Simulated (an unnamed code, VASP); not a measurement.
# TiS2: VASP beside the unnamed code

One calculation is typed for both programs; each brings its own data sets. How far apart do they land? Of the first pair: The structure shown is the start of the unnamed-code relaxation below; VASP solves that cell, so the two are compared at the walk's first step.

Calculated with the unnamed code; plane waves, with VASP 6.6.1 beside it; PBE.

### Step 1. Starting point

The cell holds 3 atoms: 1 Ti and 2 S. Cell: a = 3.426 Å, b = 3.426 Å, c = 29.406 Å, α = 90.0°, β = 90.0°, γ = 120.0°. It derives from TiS2. As first built, before any earlier steps moved the atoms or strained the cell (in the runner's words): one layer cut from layered TiS2 (space group P3m1). Vacuum lies along c. The height across the vacuum is the one that the program set for its solve, not the one typed.

### Step 2. The unnamed code: relaxation, PBE

The unnamed code runs on its default PAW (the set named soft_2) files.

The two programs are compared at the cell with which this relaxation starts, whose forces are those of its first step.

The input, input.yaml:

```yaml
crystal:
  lattice:
    - [3.42574169, 0.0, 0.0]
    - [-1.71287085, 2.96677933, 0.0]
    - [0.0, 0.0, 18.80316428]
  atoms:
    - { symbol: Ti, position: [0.0, 0.0, 0.50009234] }
    - { symbol: S, position: [0.66666667, 0.33333333, 0.5745397] }
    - { symbol: S, position: [0.33333333, 0.66666667, 0.4254603] }
  periodic: [true, true, false]
kpoints:
  mp_grid: { grid: [9, 9, 1] }
scf:
  occupations: { method: fermi_dirac, width: 0.05 }
hamiltonian:
  xc: pbe
  pseudopotentials: { kind: paw }
output:
  forces: true
  stress: true
relax:
  f_tol: 0.02
  max_steps: 50
  cell: {}
```

Command:

```bash
> dft run input.yaml --threads 4 --pin off --max-ram 8192MiB --backend cpu --events-out ev --progress --plain --runs-dir out
```

Numbers of over 12 decimals in the logs are rounded to 6 here.

Output:

```text
Warning: crystal.periodic: the lattice vector that does not repeat stood 0.000° off the slab's normal, 18.803 Å along it as the deck builds it. The run solves the slab on a vector along the normal, 29.406 Å long, with every atom where it was (on the deck's vector they left 16.00 Å outside them, and the widest stretch free of ions among them is 1.40 Å). A fractional position that the run reports is one of the run's ce [...]
crystal.periodic: the lattice vector that does not repeat stood 0.000° off the slab's normal, 18.803 Å along it as the deck builds it. The run solves the slab on a vector along the normal, 29.406 Å long, with every atom where it was (on the deck's vector they left 16.00 Å outside them, and the widest stretch free of ions among them is 1.40 Å). A fractional position that the run reports is one of the run's cell, which [...]
Engine: dft, aarch64-unknown-linux-gnu
Pseudopotentials: kind: paw
Pseudopotential: Ti, paw, valence charge 12, recommended cutoff 420 eV (normal), Ti.paw
Pseudopotential: S, paw, valence charge 6, recommended cutoff 420 eV (normal), S.paw
Functional definition: PBE
  parameter kappa = 0.804
  parameter beta = 0.066725
  exchange = pbe_x(kappa = kappa, mu = beta*pi^2/3)
  correlation = pbe_c(beta = beta)
Crystal: 3 atoms, lattice volume = 298.869 Å³
Basis set: ecut = 420 eV, 5835 PW (Γ), exchange–correlation on 48×48×400 points (8 copies of the dense FFT grid, shifted against one another)
Bands: 16, of which v1, the nominal top of the filled ones, is band 12 counted from 1 (11 counted from 0)
Symmetry: 6 space group operations
Space group: P3m1 (ITA 156), of the structure as read, at distance tolerance 6.7e-5 Å
k-points: 12 of 81 (time reversal used)
Non-local potential: Ti, projectors of the file, l = 0: 3, l = 1: 2, l = 2: 3, l = 3: 1
Non-local potential: S, projectors of the file, l = 0: 2, l = 1: 2, l = 2: 2
PAW form: soft (Blöchl's): semilocal exchange-correlation on the pseudo side does not see the compensation charge
PAW one-centre angular grid: Ti, 590 points (default); XC on 64 Gauss nodes
PAW one-centre angular grid: S, 110 points (default); XC on 64 Gauss nodes
Initial density: superposition of atomic densities (neutral atoms: chi_scale 0, normalization atom), corrected by the library's trained network
Initial wavefunctions: pseudopotential atomic-orbital guess
Functional: x = pbe(κ = 0.804, μ = 0.219515), c = pbe(β = 0.066725)
SCF iter   1: F=—  HF=-4307.689797 eV  |F-HF|=—  |Δ(HF+E_count)|=         —  Δρ=1.54e-3  dr2=1.39e-2  ethr=1.77e-3  ⟨swp⟩=11.9  Hψ=1648  notcnv=0
preconditioner: auto → LDOS  [insulator: Δε(μ)=0.188 eV  Ē_g=6.930 eV  σ=0.050 eV  W_gap=0.70  n_scr=16 (ndim 8)  ℏωp=8.6 eV  f_vac=0.773  D(μ)=0.39/eV (n_scr^D=4)  ε∞_Penn≈2.5  β→1.0]
SCF iter   2: F=—  HF=-4307.697273 eV  |F-HF|=—  |Δ(HF+E_count)|=   7.48e-3  Δρ=3.41e-3  dr2=7.82e-2  ethr=5.81e-5  ⟨swp⟩=3.7  Hψ=607  notcnv=0
SCF iter   3: F=—  HF=-4307.688722 eV  |F-HF|=—  |Δ(HF+E_count)|=   8.55e-3  Δρ=4.08e-4  dr2=1.11e-3  ethr=5.81e-5  ⟨swp⟩=2.4  Hψ=350  notcnv=0
SCF iter   4: F=—  HF=-4307.688573 eV  |F-HF|=—  |Δ(HF+E_count)|=   1.49e-4  Δρ=6.88e-5  dr2=1.69e-5  ethr=4.64e-6  ⟨swp⟩=2.9  Hψ=341  notcnv=0
SCF iter   5: F=—  HF=-4307.688397 eV  |F-HF|=—  |Δ(HF+E_count)|=   1.76e-4  Δρ=1.35e-5  dr2=1.11e-6  ethr=7.04e-8  ⟨swp⟩=3.5  Hψ=447  notcnv=0
SCF iter   6: F=—  HF=-4307.688397 eV  |F-HF|=—  |Δ(HF+E_count)|=   9.74e-8  Δρ=5.52e-6  dr2=1.49e-7  ethr=4.62e-9  ⟨swp⟩=3.0  Hψ=377  notcnv=0
SCF iter   7: F=-4307.688397 eV  HF=-4307.688397 eV  |F-HF|=2.66e-8  |Δ(HF+E_count)|=   6.80e-8  Δρ=1.02e-6  dr2=5.29e-9  ethr=4.17e-10  ⟨swp⟩=6.6  Hψ=843  notcnv=0
SCF 1 converged in 7 iterations: F = -4307.688397 eV  dr2 = 5.29e-9
  greatest PAW one-centre occupation: 0.999 electrons in one spin orbital (limit 2), on the Ti atom at site 0 (counted from 0), in its partial waves of l = 0
relax step   1: F+E_penalty+E_count = -4307.68839730 eV  Δ(F+E_penalty+E_count) = +0.000e0 eV  max|allowed force component| = 1.747e-1 eV/Å  Δτ_max = 0.0000 Å  P = +0.064 N/m  Ω = 298.869 Å³  fix = [c, alpha, beta]  reactions: c +0.000 N/m  (7 SCF iters, dr2 threshold 1.00e-7 eV, accepted)
[...]
relax step   2: F+E_penalty+E_count = -4307.69119980 eV  Δ(F+E_penalty+E_count) = -2.802e-3 eV  max|allowed force component| = 6.464e-2 eV/Å  Δτ_max = 0.0260 Å  P = -0.119 N/m  Ω = 296.240 Å³  energy of the carried Pulay correction = +2.795e-5 eV  fix = [c, alpha, beta]  reactions: c -0.000 N/m  (6 SCF iters, dr2 threshold 3.00e-7 eV, accepted)
[...]
relax step   3: F+E_penalty+E_count = -4307.69151051 eV  Δ(F+E_penalty+E_count) = -3.107e-4 eV  max|allowed force component| = 6.402e-3 eV/Å  Δτ_max = 0.0059 Å  P = -0.032 N/m  Ω = 296.620 Å³  energy of the carried Pulay correction = +2.389e-5 eV  fix = [c, alpha, beta]  reactions: c -0.000 N/m  (5 SCF iters, dr2 threshold 2.61e-7 eV, accepted)
[...]
relax step   4: F+E_penalty+E_count = -4307.69148934 eV  Δ(F+E_penalty+E_count) = +2.117e-5 eV  max|allowed force component| = 6.453e-3 eV/Å  Δτ_max = 0.0000 Å  P = -0.032 N/m  Ω = 296.620 Å³  fix = [c, alpha, beta]  reactions: c -0.000 N/m  stress off target by 3.21e-2 N/m on what of the cell is left free  SCF on the basis re-selected at this cell (its energy is not comparable with the rows above)  (6 SCF iters)
basis re-selected at this cell: Δ(F+E_penalty+E_count) = +2.117e-5 eV, ΔP = -0.000 N/m vs the last step (what re-selecting the basis moved, of the pressure what is left beyond the Pulay correction that the steps carried, after the strain that the cell walked since its last selection, with what the two solves' SCF thresholds leave and, on support functions, any second-order correction that the steps lacked; it is no m [...]
SCF converged after 6 iterations
Free energy (F): -4307.691489 eV
Harris-Foulkes:  -4307.691489 eV  (|F-HF|=2.18e-11)
Internal energy: -4307.685960 eV  (E = F + TS)
E sigma→0 (E₀):  -4307.688725 eV
Entropy (-TS):   -0.005530 eV (-1.843 meV/atom)
Fermi energy:    -5.785681 eV
--- Per-component energies (eV) ---
  E_band       = -540.926154
  E_kinetic    = 484.592728
  E_local      = -32491.487919  (includes V_loc(G=0)·N_el)
  E_nonlocal   = 62.602131
  E_hartree    = 15939.529494
  E_xc         = -292.118325
  E_vxc        = -297.311476  (∫ρ·V_xc dr)
  E_paw        = -2246.714368  (= ΣΔE_a)
  E_vpaw       = -178.380835  (= ΣTr[D̂ρ^β])
  E_aug_tail   = 0.000134  (compensation charges beyond the density's cutoff)
  E_ewald      = 14235.910166
  E_smearing   = -0.005530  (= −TS)
  E_closure    = 0.000000  (closes the sum)
  Σ components = -4307.691489   (vs F -4307.691489, Δ=0.00e0)
--- Forces (eV/Å), atoms counted from 1 ---
  atom   1  Ti    -0.00000000    -0.00000000    -0.00559691
  atom   2  S     -0.00000000    -0.00000000    -0.00085626
  atom   3  S      0.00000000     0.00000000     0.00645314
  max |Σ_I F_I| component: 2.45e-8 eV/Å
--- 2D stress c σ (N/m, compression-positive) ---
       -0.032109       0.000000      -0.000000
        0.000000      -0.032109       0.000000
       -0.000000       0.000000      -0.000000
  P = ½ c Tr σ = -0.0321 N/m
--- Relaxed structure (3 steps of the walk, 3 accepted, 1 SCFs on fresh bases) ---
  F+E_penalty+E_count = -4307.69148934 eV   max|allowed force component| = 6.453e-3 eV/Å   (the final SCF, on the basis selected at the relaxed cell)
  cell:  # Å, volume = 296.6202 Å³
    - [3.412830, 2.875871039910776e-9, 0]
    - [-1.706415, 2.955597, 0]
    - [0, 0, 29.406329]
  atoms:
    - { symbol: Ti, position: [0, 0, 0.319742] }
    - { symbol: S, position: [0.666667, 0.333333, 0.368065] }
    - { symbol: S, position: [0.333333, 0.666667, 0.271391] }
```

Elapsed: 6.3 s, on 4 threads of Arm Neoverse V2, shared host; peak memory 0.49 GiB.

### Step 3. VASP: single point, PBE, start cell, pair 1

The same cell, functional, mesh and smearing now go to VASP, with its own data sets.

Lines of VASP's logs that name or quote its potential files are left out.

The input, INCAR:

```
SYSTEM = TiS2
PREC = Accurate
ENCUT = 400
EDIFF = 1E-06
NELM = 120
ISMEAR = -1
SIGMA = 0.05
LREAL = .FALSE.
ALGO = Normal
GGA = PE
NBANDS = 18
LASPH = .TRUE.
LORBIT = 11
LWAVE = .FALSE.
LCHARG = .FALSE.
ISIF = 2
LDIPOL = .TRUE.
IDIPOL = 3
DIPOL = 0.5 0.5 0.32
LVHAR = .TRUE.
GGA_COMPAT = .FALSE.
NELMDL = -8
```

The input, POSCAR:

```
TiS2
1.0
    3.4257420000      0.0000000000      0.0000000000
   -1.7128710000      2.9667790000      0.0000000000
    0.0000000000      0.0000000000     29.4063290000
Ti S
1 2
Direct
    0.0000000000      0.0000000000      0.3197719103
    0.6666666105      0.3333332210      0.3673754721
    0.3333333895      0.6666667790      0.2720502787
```

The input, KPOINTS:

```
Automatic mesh
0
Gamma
9 9 1
0 0 0
```

The projector-augmented-wave data sets are Ti_sv and S (PBE family, release 64).

Command:

```bash
> mpirun -np 1 vasp_std
```

Output:

```text
[banner, memory and clock lines left out]
running    1 mpi-ranks, on    1 nodes
 distrk:  each k-point on    1 cores,    1 groups
 distr:  one band on    1 cores,    1 groups

 POSCAR found type information on POSCAR TiS
 POSCAR found :  2 types and       3 ions
 LDA part: xc-table for (Slater+PW92), standard interpolation
 POSCAR, INCAR and KPOINTS ok, starting setup
 FFT: planning ... GRIDC
 FFT: planning ... GRID_SOFT
 FFT: planning ... GRID
 WAVECAR not read
 entering main loop
       N       E                     dE             d eps       ncg     rms          rms(c)
DAV:   1     0.159250269785E+03    0.15925E+03   -0.97965E+03   536   0.830E+02
DAV:   2     0.214401514741E+01   -0.15711E+03   -0.15238E+03   562   0.231E+02
DAV:   3    -0.227912969500E+02   -0.24935E+02   -0.24484E+02   754   0.828E+01
DAV:   4    -0.238001761825E+02   -0.10089E+01   -0.10072E+01   606   0.158E+01
DAV:   5    -0.238755179142E+02   -0.75342E-01   -0.75330E-01   672   0.336E+00
DAV:   6    -0.238761326859E+02   -0.61477E-03   -0.61474E-03   624   0.404E-01
DAV:   7    -0.238761545984E+02   -0.21912E-04   -0.21912E-04   678   0.618E-02
DAV:   8    -0.238761547988E+02   -0.20046E-06   -0.20043E-06   616   0.691E-03    0.144E+01
DAV:   9    -0.209007744695E+02    0.29754E+01   -0.28827E+01   552   0.466E+01    0.108E+01
DAV:  10    -0.203474436898E+02    0.55333E+00   -0.17105E+01   540   0.317E+01    0.618E+00
DAV:  11    -0.200850650167E+02    0.26238E+00   -0.45028E+00   470   0.177E+01    0.349E+00
DAV:  12    -0.199566097256E+02    0.12846E+00   -0.56734E-01   500   0.617E+00    0.107E+00
DAV:  13    -0.199491006906E+02    0.75090E-02   -0.33333E-02   570   0.135E+00    0.650E-01
DAV:  14    -0.199533745371E+02   -0.42738E-02   -0.14029E-02   570   0.816E-01    0.666E-01
[...]
DAV:  22    -0.199464492623E+02   -0.29559E-04   -0.27007E-06   486   0.761E-03    0.483E-03
DAV:  23    -0.199464936524E+02   -0.44390E-04   -0.41417E-06   476   0.112E-02    0.480E-03
DAV:  24    -0.199465117611E+02   -0.18109E-04   -0.26194E-06   456   0.991E-03    0.284E-03
DAV:  25    -0.199465221392E+02   -0.10378E-04   -0.57818E-07   382   0.616E-03    0.274E-03
DAV:  26    -0.199465293213E+02   -0.71820E-05   -0.22396E-07   372   0.255E-03    0.109E-03
DAV:  27    -0.199465325728E+02   -0.32516E-05   -0.11343E-07   346   0.201E-03    0.135E-03
DAV:  28    -0.199465360616E+02   -0.34888E-05   -0.42894E-07   372   0.472E-03    0.895E-04
DAV:  29    -0.199465369936E+02   -0.93198E-06   -0.43731E-08   316   0.120E-03
   1 F= -.19946537E+02 E0= -.19944328E+02  d E =-.441730E-02
```

(Part 1 of 2 ends here.)

[Lines on the potential files, build, host, timing and source positions are cut from VASP's logs without a mark.]

[Logs are printed without paths, hosts, clocks, repeated set-up lines and the standing remarks that a program may print on its own settings, such as how far it seeks lower states.]

[Hosts, paths, dates, database ids (printed as entryN), source tags and the programs' standing remarks are cut or masked in the printed files.]

[VASP runs that did not converge can be left out without a line of their own.]
